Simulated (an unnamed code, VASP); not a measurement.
**Cross-check of Sn4Pt between VASP and the unnamed code**

Wanted: the spread between two codes on one cell, functional and k mesh. The two relaxations start from unlike cells of this crystal (the structure described is the unnamed code's start), so only their ends are compared.

Main program and level: unnamed code; plane waves, with VASP 6.6.1 beside it; PBEsol with D3(BJ).

### 1. The structure

The structure is orthorhombic, space group Ccce (No. 68). Conventional cell: a = 6.426 Å, b = 11.381 Å, c = 6.397 Å, α = 90.00°, β = 90.00°, γ = 90.00°. Sn has 2 Pt at 2.76 to 2.77 Å and 1 Sn at 3.01 Å nearest. Nearest to Pt lie 8 Sn at 2.76 to 2.77 Å. Farther neighbours are not listed.

As a file:

```
Sn Pt
1.0
     3.21300   -5.69050    0.00000
     3.21300    5.69050    0.00000
     0.00000    0.00000    6.39700
Sn Pt
8 2
Cartesian
  2.1013 1.4226 1.1067
  4.3247 1.4226 5.2903
  5.3143 1.4226 2.0918
  1.1117 1.4226 4.3052
  1.1117 -1.4226 2.0918
  5.3143 -1.4226 4.3052
  4.3247 -1.4226 1.1067
  2.1013 -1.4226 5.2903
  0.0000 0.0000 0.0000
  3.2130 0.0000 3.1985
```

### 2. VASP: relaxation of cell and atoms, PBEsol with D3(BJ)

The relaxed volume is the usual yardstick between codes: in a stiff, nearly cubic crystal its relative difference is about their pressure difference at one cell divided by the bulk modulus.

Lines of VASP's logs that name or quote its potential files are left out.

The input, INCAR:

```
SYSTEM = Sn4Pt
PREC = Accurate
ENCUT = 500
EDIFF = 1E-07
NELM = 120
ISMEAR = 0
SIGMA = 0.1
LREAL = .FALSE.
ALGO = Normal
GGA = PS
IVDW = 12
NBANDS = 81
LASPH = .TRUE.
LORBIT = 11
LWAVE = .FALSE.
LCHARG = .FALSE.
ISIF = 3
IBRION = 2
NSW = 80
EDIFFG = -0.005
GGA_COMPAT = .FALSE.
NELMIN = 4
KPAR = 2
```

The input, POSCAR:

```
Sn4Pt
1.0
    3.1758272159     -5.6058480806      0.0000000000
    3.1758272159      5.6058480806      0.0000000000
    0.0000000000      0.0000000000      6.3090966320
Sn Pt
8 2
Direct
    0.2079393258      0.4633300552      0.1659122302
    0.5366699448      0.7920606742      0.8340877698
    0.7079393258      0.9633300552      0.3340877698
    0.0366699448      0.2920606742      0.6659122302
    0.2920606742      0.0366699448      0.3340877698
    0.9633300552      0.7079393258      0.6659122302
    0.7920606742      0.5366699448      0.1659122302
    0.4633300552      0.2079393258      0.8340877698
    0.0000000000      0.0000000000      0.0000000000
    0.5000000000      0.5000000000      0.5000000000
```

The input, KPOINTS:

```
Automatic mesh
0
Gamma
6 6 6
0 0 0
```

PAW data sets: Sn_d and Pt (PBE family, release 64).

Started as:

```sh
$ mpirun -np 2 vasp_std
```

Numbers of over 12 decimals in the logs are rounded to 6 here.

The program printed:

```text
[banner, memory and clock lines left out]
running    2 mpi-ranks, on    1 nodes
 distrk:  each k-point on    1 cores,    2 groups
 distr:  one band on    1 cores,    1 groups

 POSCAR found type information on POSCAR SnPt
 POSCAR found :  2 types and      10 ions
|                                                                             |
|               ----> ADVICE to this user running VASP <----                  |
|                                                                             |
|     You enforced a specific xc type in the INCAR file but a different       |
|     [... a line on the potential file left out ...]
|     I HOPE YOU KNOW WHAT YOU ARE DOING!                                     |
|                                                                             |

 LDA part: xc-table for (Slater+PW92), standard interpolation
 POSCAR, INCAR and KPOINTS ok, starting setup
 FFT: planning ... GRIDC
 FFT: planning ... GRID_SOFT
 FFT: planning ... GRID
 WAVECAR not read
 entering main loop
       N       E                     dE             d eps       ncg     rms          rms(c)
DAV:   1     0.175957097716E+04    0.17596E+04   -0.57559E+04  9137   0.259E+03
DAV:   2     0.291765725587E+03   -0.14678E+04   -0.14249E+04  8424   0.771E+02
DAV:   3    -0.249128676740E+02   -0.31668E+03   -0.30267E+03  8755   0.254E+02
DAV:   4    -0.514513594311E+02   -0.26538E+02   -0.25833E+02  9778   0.770E+01
DAV:   5    -0.523180401032E+02   -0.86668E+00   -0.86246E+00  9631   0.144E+01    0.134E+01
DAV:   6    -0.514644330370E+02    0.85361E+00   -0.52560E+00  9319   0.963E+00    0.624E+00
DAV:   7    -0.511269162549E+02    0.33752E+00   -0.10940E+00  9512   0.576E+00    0.362E+00
DAV:   8    -0.510519327184E+02    0.74984E-01   -0.24646E-01  9632   0.222E+00    0.741E-01
DAV:   9    -0.510430168558E+02    0.89159E-02   -0.49693E-02 10615   0.124E+00    0.286E-01
DAV:  10    -0.510425670767E+02    0.44978E-03   -0.68827E-03 10975   0.433E-01    0.748E-02
DAV:  11    -0.510425453682E+02    0.21709E-04   -0.35230E-04  9519   0.919E-02    0.435E-02
DAV:  12    -0.510425308006E+02    0.14568E-04   -0.75709E-05 10815   0.456E-02    0.140E-02
DAV:  13    -0.510425290199E+02    0.17807E-05   -0.20148E-05 11511   0.181E-02    0.498E-03
DAV:  14    -0.510425279606E+02    0.10592E-05   -0.14273E-06  7400   0.520E-03    0.124E-03
DAV:  15    -0.510425275037E+02    0.45692E-06   -0.11307E-07  5661   0.199E-03    0.937E-04
DAV:  16    -0.510425274916E+02    0.12085E-07   -0.37858E-08  5223   0.131E-03
   1 F= -.55817681E+02 E0= -.55809611E+02  d E =-.558177E+02
 curvature:   0.00 expect dE= 0.000E+00 dE for cont linesearch  0.000E+00
 trial: gam= 0.00000 g(F)=  0.875E-05 g(S)=  0.161E-04 ort = 0.000E+00 (trialstep = 0.100E+01)
 search vector abs. value=  0.248E-04
 bond charge predicted
       N       E                     dE             d eps       ncg     rms          rms(c)
DAV:   1    -0.510448177007E+02   -0.22902E-02   -0.78027E-03 10981   0.632E-01    0.974E-02
DAV:   2    -0.510446273598E+02    0.19034E-03   -0.75524E-04 10060   0.209E-01    0.442E-02
DAV:   3    -0.510445855044E+02    0.41855E-04   -0.10892E-04 10749   0.782E-02    0.207E-02
DAV:   4    -0.510445709421E+02    0.14562E-04   -0.31637E-05 10836   0.399E-02    0.557E-03
DAV:   5    -0.510445684061E+02    0.25360E-05   -0.55204E-06  9047   0.148E-02    0.306E-03
DAV:   6    -0.510445677793E+02    0.62681E-06   -0.32806E-07  7220   0.334E-03    0.160E-03
DAV:   7    -0.510445675656E+02    0.21371E-06   -0.62996E-08  4820   0.149E-03    0.522E-04
DAV:   8    -0.510445675223E+02    0.43296E-07   -0.27000E-08  4657   0.115E-03
   2 F= -.55817687E+02 E0= -.55809616E+02  d E =-.609959E-05
 trial-energy change:   -0.000006  1 .order   -0.000006   -0.000025    0.000013
 step:   0.6557(harm=  0.6557)  dis= 0.00013  next Energy=   -55.817689 (dE=-0.814E-05)
 reached required accuracy - stopping structural energy minimisation
```

Parts of OUTCAR (step 2):

```text
ion  position               nearest neighbor table
   1  0.208  0.463  0.166-  10 2.75   9 2.77   7 2.95   2 2.96   5 3.24   4 3.34   4 3.34   3 3.35
                             3 3.35   7 3.54   8 3.55   5 3.61
   2  0.537  0.792  0.834-  10 2.75   9 2.77   8 2.95   1 2.96   6 3.24   3 3.34   3 3.34   4 3.35
                             4 3.35   8 3.54   7 3.55   6 3.61
   3  0.708  0.963  0.334-   9 2.75  10 2.77   5 2.95   4 2.96   7 3.24   2 3.34   2 3.34   1 3.35
                             1 3.35   5 3.54   6 3.55   7 3.61
   4  0.037  0.292  0.666-   9 2.75  10 2.77   6 2.95   3 2.96   8 3.24   1 3.34   1 3.34   2 3.35
                             2 3.35   6 3.54   5 3.55   8 3.61
   5  0.292  0.037  0.334-   9 2.75  10 2.77   3 2.95   6 2.96   1 3.24   8 3.34   8 3.34   7 3.35
                             7 3.35   3 3.54   4 3.55   1 3.61
   6  0.963  0.708  0.666-   9 2.75  10 2.77   4 2.95   5 2.96   2 3.24   7 3.34   7 3.34   8 3.35
                             8 3.35   4 3.54   3 3.55   2 3.61
   7  0.792  0.537  0.166-  10 2.75   9 2.77   1 2.95   8 2.96   3 3.24   6 3.34   6 3.34   5 3.35
                             5 3.35   1 3.54   2 3.55   3 3.61
   8  0.463  0.208  0.834-  10 2.75   9 2.77   2 2.95   7 2.96   4 3.24   5 3.34   5 3.34   6 3.35
                             6 3.35   2 3.54   1 3.55   4 3.61
   9  0.000  0.000  0.000-   3 2.75   4 2.75   5 2.75   6 2.75   1 2.77   2 2.77   7 2.77   8 2.77

  LATTYP: Found a base centered orthorhombic cell.
 ALAT       =     6.3516544318
 B/A-ratio  =     1.7651615467
 C/A-ratio  =     0.9932997300

 Subroutine GETGRP returns: Found  8 space group operations
 (whereof  4 operations were pure point group operations)

The static configuration has the point symmetry D_2 .
 The point group associated with its full space group is D_2h.

 Found     52 irreducible k-points:

   k-points           NKPTS =     52   k-points in BZ     NKDIM =     52   number of bands    NBANDS=     81

   dimension x,y,z NGX =    48 NGY =   48 NGZ =   48
   dimension x,y,z NGXF=    96 NGYF=   96 NGZF=   96

   ENCUT  =  500.0 eV  36.75 Ry    6.06 a.u.  11.75 11.75 11.50*2*pi/ulx,y,z

   NELECT =     132.0000    total number of electrons

 k-points in reciprocal lattice and weights: Automatic mesh
   0.00000000  0.00000000  0.00000000       0.005
   0.16666667  0.00000000  0.00000000       0.019
   0.33333333  0.00000000  0.00000000       0.019
   0.50000000  0.00000000  0.00000000       0.009
   0.16666667  0.16666667  0.00000000       0.009
   0.33333333  0.16666667  0.00000000       0.019
   0.50000000  0.16666667  0.00000000       0.019
  -0.33333333  0.16666667  0.00000000       0.019
  -0.16666667  0.16666667  0.00000000       0.009
[...]
-0.33333333  0.33333333  0.50000000       0.009
   0.50000000  0.50000000  0.50000000       0.005

 Edisp (eV)   -4.77515

 average (electrostatic) potential at core
       1 -97.2560       2 -97.2560       3 -97.2560       4 -97.2560       5 -97.2560
       6 -97.2560       7 -97.2560       8 -97.2560       9 -64.8529      10 -64.8529

 E-fermi :   9.6141

 k-point     1 :       0.0000    0.0000    0.0000
  band No.  band energies     occupation
    ...
     64       7.3593      2.00000
     65       8.6836      2.00000
     66       9.0920      2.00000
     67       9.2214      2.00000
     68       9.4710      1.95703
     69       9.7835      0.01664
     70       9.9438      0.00000
     71      10.3431      0.00000
     72      13.1698      0.00000
     73      13.8266      0.00000
    ...

 k-point     2 :       0.1667    0.0000    0.0000
  band No.  band energies     occupation
    ...
     64       7.8680      2.00000
     65       8.4836      2.00000
     66       9.2195      2.00000
     67       9.4646      1.96549
     68       9.5766      1.40414
     69      10.3997      0.00000
     70      10.5466      0.00000
     71      11.0992      0.00000
     72      12.0809      0.00000
     73      12.8590      0.00000
    ...

 k-point     3 :       0.3333    0.0000    0.0000
  band No.  band energies     occupation
    ...
     62       7.2807      2.00000
     63       7.4987      2.00000
     64       7.7967      2.00000
     65       8.7609      2.00000
     66       9.4803      1.94156
     67       9.7209      0.13099
     68      10.1185      0.00000
     69      10.9128      0.00000
     70      11.4446      0.00000
     71      11.6831      0.00000
    ...

 Edisp (eV)   -4.77312

  Total      -0.02953    -0.02967    -0.04337     0.00000     0.00000     0.00000
  in kB      -0.21050    -0.21151    -0.30921     0.00000     0.00000     0.00000
  external pressure =       -0.24 kB  Pullay stress =        0.00 kB

  energy-cutoff  :      500.00
  volume of cell :      224.74
      direct lattice vectors                 reciprocal lattice vectors
     3.176630965 -5.606223267  0.000000000     0.157399460 -0.089186601  0.000000000
     3.176630965  5.606223267  0.000000000     0.157399460  0.089186601  0.000000000
     0.000000000  0.000000000  6.309695023     0.000000000  0.000000000  0.158486265

 POSITION                                       TOTAL-FORCE (eV/Angst)
 -----------------------------------------------------------------------------------
      2.13234      1.43198      1.04675        -0.001000     -0.000398     -0.001083
      4.22092      1.43198      5.26295         0.001000     -0.000398      0.001083
      5.30897      1.43198      2.10810        -0.001000     -0.000398      0.001083
      1.04429      1.43198      4.20160         0.001000     -0.000398     -0.001083
      1.04429     -1.43198      2.10810         0.001000      0.000398      0.001083
      5.30897     -1.43198      4.20160        -0.001000      0.000398     -0.001083
      4.22092     -1.43198      1.04675         0.001000      0.000398     -0.001083
      2.13234     -1.43198      5.26295        -0.001000      0.000398      0.001083
      3.17663      5.60622      0.00000         0.000000      0.000000      0.000000
      3.17663      0.00000      3.15485         0.000000      0.000000      0.000000
 -----------------------------------------------------------------------------------
    total drift:                                0.000000     -0.000000      0.000000

  FREE ENERGIE OF THE ION-ELECTRON SYSTEM (eV)
  ---------------------------------------------------
  free  energy   TOTEN  =       -55.8176866445 eV

  energy  without entropy=      -55.8015446602  energy(sigma->0) =      -55.80961565

 reached required accuracy - stopping structural energy minimisation

 total charge
# of ion       s       p       d       tot
------------------------------------------
    1        1.206   1.070  10.016  12.293
    2        1.206   1.070  10.016  12.293
    3        1.206   1.070  10.016  12.293
    4        1.206   1.070  10.016  12.293
    5        1.206   1.070  10.016  12.293
    6        1.206   1.070  10.016  12.293
    7        1.206   1.070  10.016  12.293
    8        1.206   1.070  10.016  12.293
    9        0.691   0.637   8.134   9.462
   10        0.691   0.637   8.134   9.462
--------------------------------------------------
tot         11.030   9.837  96.398 117.266

[... 3 further parts left out ...]
```

Dispersion corrections of this kind ignore metallic screening and tend to overbind metals.

(Part 1 of 2 ends here.)

[Lines on the potential files, build, host, timing and source positions are cut from VASP's logs without a mark.]

[Logs are printed without paths, hosts, clocks, repeated set-up lines and the standing remarks that a program may print on its own settings, such as how far it seeks lower states.]

[Hosts, paths, dates, database ids (printed as entryN), source tags and the programs' standing remarks are cut or masked in the printed files.]

[VASP runs that did not converge can be left out without a line of their own.]
